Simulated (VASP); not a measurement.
# YSn3 (Pm-3m) in VASP: single point with PBEsol

Aim: the single point of YSn3 with PBEsol.

Everything below comes from runs of VASP 6.6.1. Logs are shortened: lines on timing, memory, paths and dates and some standing lists are left out, and cuts for length are marked.

### 1 The cell of the first run

Symmetry: Pm-3m, No. 221, cubic system. The conventional cell has a = 4.646 Å, b = 4.646 Å, c = 4.646 Å, α = 90.00°, β = 90.00°, γ = 90.00°. Y (site symmetry m-3m) has 12 Sn at 3.28 Å within 4.3 Å. Sn (site symmetry 4/mmm) has 4 Y at 3.28 Å and 8 Sn at 3.28 Å within 4.3 Å.

### 2 Single point, PBEsol

Input file INCAR:

```
PREC = Accurate
ENCUT = 520
EDIFF = 1E-6
ISMEAR = -1
SIGMA = 0.1
LREAL = F
LASPH = T
NELM = 80
ALGO = Normal
ISIF = 2
LWAVE = F
LCHARG = F
GGA = PS
NBANDS = 34
```

Input file KPOINTS:

```
Automatic mesh
0
Gamma
  9 9 9
```

Input file POSCAR:

```
YSn3
1.0
    4.6455870017      0.0000000000      0.0000000000
    0.0000000000      4.6455870017      0.0000000000
    0.0000000000      0.0000000000      4.6455870017
Y Sn
1 3
Direct
    0.0000000000      0.0000000000      0.0000000000
    0.0000000000      0.5000000000      0.5000000000
    0.5000000000      0.0000000000      0.5000000000
    0.5000000000      0.5000000000      0.0000000000
```

Potentials or basis: VASP PAW PBE potentials, release 64 (Y_sv, Sn_d).

Run with:

```
$ cat potpaw_PBE.64/Y_sv/POTCAR potpaw_PBE.64/Sn_d/POTCAR > POTCAR
$ mpirun -np 1 vasp_std > vasp.out
```

OUTCAR:

```text
PREC = Accurate
   ENCUT = 520
   EDIFF = 1E-6
   ISMEAR = -1
   LREAL = F
   LASPH = T
   NELM = 80
   ISIF = 2
   GGA = PS

 ion  position               nearest neighbor table
   1  0.000  0.000  0.000-   2 3.28   3 3.28   4 3.28   2 3.28   3 3.28   2 3.28   4 3.28   2 3.28
                             3 3.28   4 3.28   3 3.28   4 3.28
   2  0.000  0.500  0.500-   1 3.28   3 3.28   4 3.28   1 3.28   4 3.28   1 3.28   3 3.28   1 3.28
                             3 3.28   4 3.28   4 3.28   3 3.28
   3  0.500  0.000  0.500-   1 3.28   2 3.28   4 3.28   1 3.28   4 3.28   2 3.28   4 3.28   4 3.28
                             1 3.28   2 3.28   1 3.28   2 3.28
   4  0.500  0.500  0.000-   1 3.28   2 3.28   3 3.28   2 3.28   3 3.28   1 3.28   3 3.28   3 3.28
                             1 3.28   2 3.28   2 3.28   1 3.28

  LATTYP: Found a simple cubic cell.
 ALAT       =     4.6455870017

  Lattice vectors:

 A1 = (   4.6455870017,   0.0000000000,   0.0000000000)
 A2 = (   0.0000000000,   4.6455870017,   0.0000000000)
 A3 = (   0.0000000000,   0.0000000000,   4.6455870017)

Analysis of symmetry for initial positions (statically):
=====================================================================
 Subroutine PRICEL returns:
 Original cell was already a primitive cell.

 Routine SETGRP: Setting up the symmetry group for a
 simple cubic supercell.

 Subroutine GETGRP returns: Found 48 space group operations
 (whereof 48 operations were pure point group operations)
 out of a pool of 48 trial point group operations.

The static configuration has the point symmetry O_h .

Analysis of symmetry for dynamics (positions and initial velocities):
=====================================================================
 Subroutine PRICEL returns:
 Original cell was already a primitive cell.

 Routine SETGRP: Setting up the symmetry group for a
 simple cubic supercell.

 Subroutine GETGRP returns: Found 48 space group operations
 (whereof 48 operations were pure point group operations)
 out of a pool of 48 trial point group operations.

The dynamic configuration has the point symmetry O_h .

 Subroutine INISYM returns: Found 48 space group operations
 (whereof 48 operations are pure point group operations),
 and found     1 'primitive' translations

----------------------------------------------------------------------------------------

                                     Primitive cell

  volume of cell :     100.2586

  direct lattice vectors                    reciprocal lattice vectors
     4.645587002  0.000000000  0.000000000     0.215258050  0.000000000  0.000000000
     0.000000000  4.645587002  0.000000000     0.000000000  0.215258050  0.000000000
     0.000000000  0.000000000  4.645587002     0.000000000  0.000000000  0.215258050

  length of vectors
     4.645587002  4.645587002  4.645587002     0.215258050  0.215258050  0.215258050

  position of ions in fractional coordinates (direct lattice)
     0.000000000  0.000000000  0.000000000
     0.000000000  0.500000000  0.500000000
     0.500000000  0.000000000  0.500000000
     0.500000000  0.500000000  0.000000000

  ion indices of the primitive-cell ions
   primitive index   ion index
                 1           1
                 2           2
                 3           3
                 4           4

----------------------------------------------------------------------------------------

 KPOINTS: Automatic mesh

Automatic generation of k-mesh.
 Grid dimensions read from file:
 generate k-points for:    9    9    9

 Generating k-lattice:

  Cartesian coordinates                     Fractional coordinates (reciprocal lattice)
     0.023917561  0.000000000  0.000000000     0.111111111  0.000000000  0.000000000
     0.000000000  0.023917561  0.000000000     0.000000000  0.111111111  0.000000000
     0.000000000  0.000000000  0.023917561     0.000000000  0.000000000  0.111111111

  Length of vectors
     0.023917561  0.023917561  0.023917561

  Shift w.r.t. Gamma in fractional coordinates (k-lattice)
     0.000000000  0.000000000  0.000000000

 Subroutine IBZKPT returns following result:
 ===========================================

 Found     35 irreducible k-points:

 Following reciprocal coordinates:
            Coordinates               Weight
  0.000000  0.000000  0.000000      1.000000
  0.111111  0.000000  0.000000      6.000000
  0.222222  0.000000  0.000000      6.000000
  0.333333  0.000000  0.000000      6.000000
  0.444444  0.000000  0.000000      6.000000
  0.111111  0.111111  0.000000     12.000000
[... 16 lines left out ...]
  0.333333  0.333333  0.111111     24.000000
  0.444444  0.333333  0.111111     48.000000
 [... further k-points ...]
   k-points           NKPTS =     35   k-points in BZ     NKDIM =     35   number of bands    NBANDS=     34
   number of dos      NEDOS =    301   number of ions     NIONS =      4
   total plane-waves  NPLWV =  46656
   dimension x,y,z NGX =    36 NGY =   36 NGZ =   36
   dimension x,y,z NGXF=    72 NGYF=   72 NGZF=   72
   ions per type =               1   3
   NGX,Y,Z   is equivalent  to a cutoff of  12.88, 12.88, 12.88 a.u.
   NGXF,Y,Z  is equivalent  to a cutoff of  25.77, 25.77, 25.77 a.u.
 SYSTEM =  unknown system
   PREC   = accura    normal or accurate (medium, high low for compatibility)
   ISTART =      0    job   : 0-new  1-cont  2-samecut
   ICHARG =      2    charge: 1-file 2-atom 10-const
   ISPIN  =      1    spin polarized calculation?
   LNONCOLLINEAR =      F non collinear calculations
   LSORBIT =      F    spin-orbit coupling
   LASPH  =      T    aspherical Exc in radial PAW
   ENCUT  =  520.0 eV  38.22 Ry    6.18 a.u.   8.64  8.64  8.64*2*pi/ulx,y,z
   NELM   =     80;   NELMIN=  2; NELMDL= -5     # of ELM steps
   EDIFF  = 0.1E-05   stopping-criterion for ELM
   LREAL  =      F    real-space projection
   EDIFFG = 0.1E-04   stopping-criterion for IOM
   NSW    =      0    number of steps for IOM
   IBRION =     -1    ionic relax: 0-MD 1-quasi-New 2-CG
   NFREE  =      0    steps in history (QN), initial steepest desc. (CG)
   ISIF   =      2    stress and relaxation
   ISYM   =      2    0-nonsym 1-usesym 2-fastsym
   POTIM  = 0.5000    time-step for ionic-motion
   TEBEG  =    0.0;   TEEND  =   0.0 temperature during run
   PSTRESS=    0.0 pullay stress
   NELECT =      53.0000    total number of electrons
   NUPDOWN=      -1.0000    fix difference up-down
   EMIN   =  10.00;   EMAX   =-10.00  energy-range for DOS
   EFERMI =   0.00;   METHOD = LEGACY
   ISMEAR =    -1;   SIGMA  =   0.10  broadening in eV -4-tet -1-fermi 0-gaus
   EFERMI_NEDOS =   21; number of points for ismear=-14 and -15
   IALGO  =     38    algorithm
   IMIX   =      4    mixing-type and parameters
     AMIX     =   0.40;   BMIX     =  1.00
     AMIX_MAG =   1.60;   BMIX_MAG =  1.00
  volume/ion in A,a.u.               =      25.06       169.14
  Fermi-wavevector in a.u.,A,eV,Ry     =   1.323710  2.501449 23.840240  1.752208
  Thomas-Fermi vector in A             =   2.453298
   LORBIT       =      0    0 simple, 1 ext, 2 COOP (PROOUT), +10 PAW based schemes
   GGA     = PS    functional components
   LHFCALC =     F    Hartree Fock is set to
   AEXX    =    0.0000 exact exchange contribution
   IVDW    =     0    specifies the selected vdW correction
   LEPSILON=     F    determine dielectric tensor
   LRPA    =     F    only Hartree local field effects (RPA)
 non-spin polarized calculation
  energy-cutoff  :      520.00
  volume of cell :      100.26
 maximum number of plane-waves:      2721
 NGX is ok and might be reduce to    36
   NGX = 17   NGY = 17   NGZ = 17

 number of electron      52.9999965 magnetization

 Free energy of the ion-electron system (eV)
  ---------------------------------------------------
  ext. energy  EPLUGINS =         0.00000000
  ---------------------------------------------------
  free energy    TOTEN  =       -21.63490589 eV

  energy without entropy =      -21.56778919  energy(sigma->0) =      -21.60134754

 E-fermi :   8.1294     XC(G=0): -10.8266

 val. band max:        8.1251714405   @ k =   0.4444   0.2222   0.1111
 cond. band min:       8.1698727213   @ k =   0.4444   0.4444   0.0000
 fundamental gap:      0.0447012808
 Fermi energy:         8.1294170161

 k-point     1 :       0.0000    0.0000    0.0000
  band No.  band energies     occupation
      1     -35.0321      2.00000
      2     -15.0735      2.00000
      3     -15.0735      2.00000
      4     -15.0735      2.00000
      5     -13.4611      2.00000
      6     -13.4611      2.00000
[... 26 lines left out ...]
     33      10.0739      0.00000
     34      10.0739      0.00000

 k-point     2 :       0.1111    0.0000    0.0000
  band No.  band energies     occupation
      1     -35.0320      2.00000
      2     -15.0796      2.00000
      3     -15.0758      2.00000
      4     -15.0758      2.00000
      5     -13.4599      2.00000
      6     -13.4524      2.00000
[... 26 lines left out ...]
     33      10.6636      0.00000
     34      11.4030      0.00000

 k-point     3 :       0.2222    0.0000    0.0000
  band No.  band energies     occupation
      1     -35.0318      2.00000
      2     -15.0947      2.00000
      3     -15.0815      2.00000
      4     -15.0815      2.00000
      5     -13.4567      2.00000
      6     -13.4338      2.00000
[... 26 lines left out ...]
     33      11.4026      0.00000
     34      11.5616      0.00000
[... 704 lines left out ...]
 k-point    23 :       0.3333    0.3333    0.1111
  band No.  band energies     occupation
      1     -35.0309      2.00000
      2     -15.1149      2.00000
      3     -15.1015      2.00000
      4     -15.0985      2.00000
      5     -13.4095      2.00000
      6     -13.3885      2.00000
[... 26 lines left out ...]
     33      12.3143      0.00000
     34      12.6625      0.00000

 k-point    24 :       0.4444    0.3333    0.1111
  band No.  band energies     occupation
      1     -35.0307      2.00000
      2     -15.1137      2.00000
      3     -15.1075      2.00000
      4     -15.1006      2.00000
      5     -13.3969      2.00000
      6     -13.3792      2.00000
[... 26 lines left out ...]
     33      11.8414      0.00000
     34      12.6016      0.00000

 [... further k-points ...]
[... 5 lines left out ...]
  --------------------------------------------------------------------------------------
  -------------------------------------------------------------------------------------
  Total       -0.0401064     -0.0401064     -0.0401064      0.0000000      0.0000000     -0.0000000
  in kB       -0.6409176     -0.6409176     -0.6409176      0.0000000      0.0000000     -0.0000000
  external PRESSURE =      -0.6409176 kB  Pullay stress =       0.0000000 kB

 VOLUME and BASIS-vectors are now :
 -----------------------------------------------------------------------------
  energy-cutoff  :      520.00
  volume of cell :      100.26
      direct lattice vectors                 reciprocal lattice vectors
     4.645587002  0.000000000  0.000000000     0.215258050  0.000000000  0.000000000
     0.000000000  4.645587002  0.000000000     0.000000000  0.215258050  0.000000000
     0.000000000  0.000000000  4.645587002     0.000000000  0.000000000  0.215258050

 POSITION                                       TOTAL-FORCE (eV/Angst)
 -----------------------------------------------------------------------------------
      0.00000      0.00000      0.00000         0.000000      0.000000      0.000000
      0.00000      2.32279      2.32279         0.000000      0.000000      0.000000
      2.32279      0.00000      2.32279         0.000000      0.000000      0.000000
      2.32279      2.32279      0.00000         0.000000      0.000000      0.000000
 -----------------------------------------------------------------------------------
    total drift:                                0.000000      0.000000      0.000000

  FREE ENERGIE OF THE ION-ELECTRON SYSTEM (eV)
  ---------------------------------------------------
  free  energy   TOTEN  =       -21.6349058913 eV

  energy  without entropy=      -21.5677891867  energy(sigma->0) =      -21.60134754
```

Wall time 2 min (1 thread of Intel Xeon Platinum 8259CL at 2.50GHz (Skylake/Cascade Lake), shared host); peak memory 0.28 GiB.

What came out:

* Free energy: -21.6349 eV
* Pressure: -0.1 GPa
* Band gap on the k mesh: zero (an odd number of electrons rules out a gap without spin polarisation)

Caveat: the PAW data sets were made with another functional, which shifts forces and pressure a little; spin-orbit coupling is left out, which moves the levels of the heavy elements.
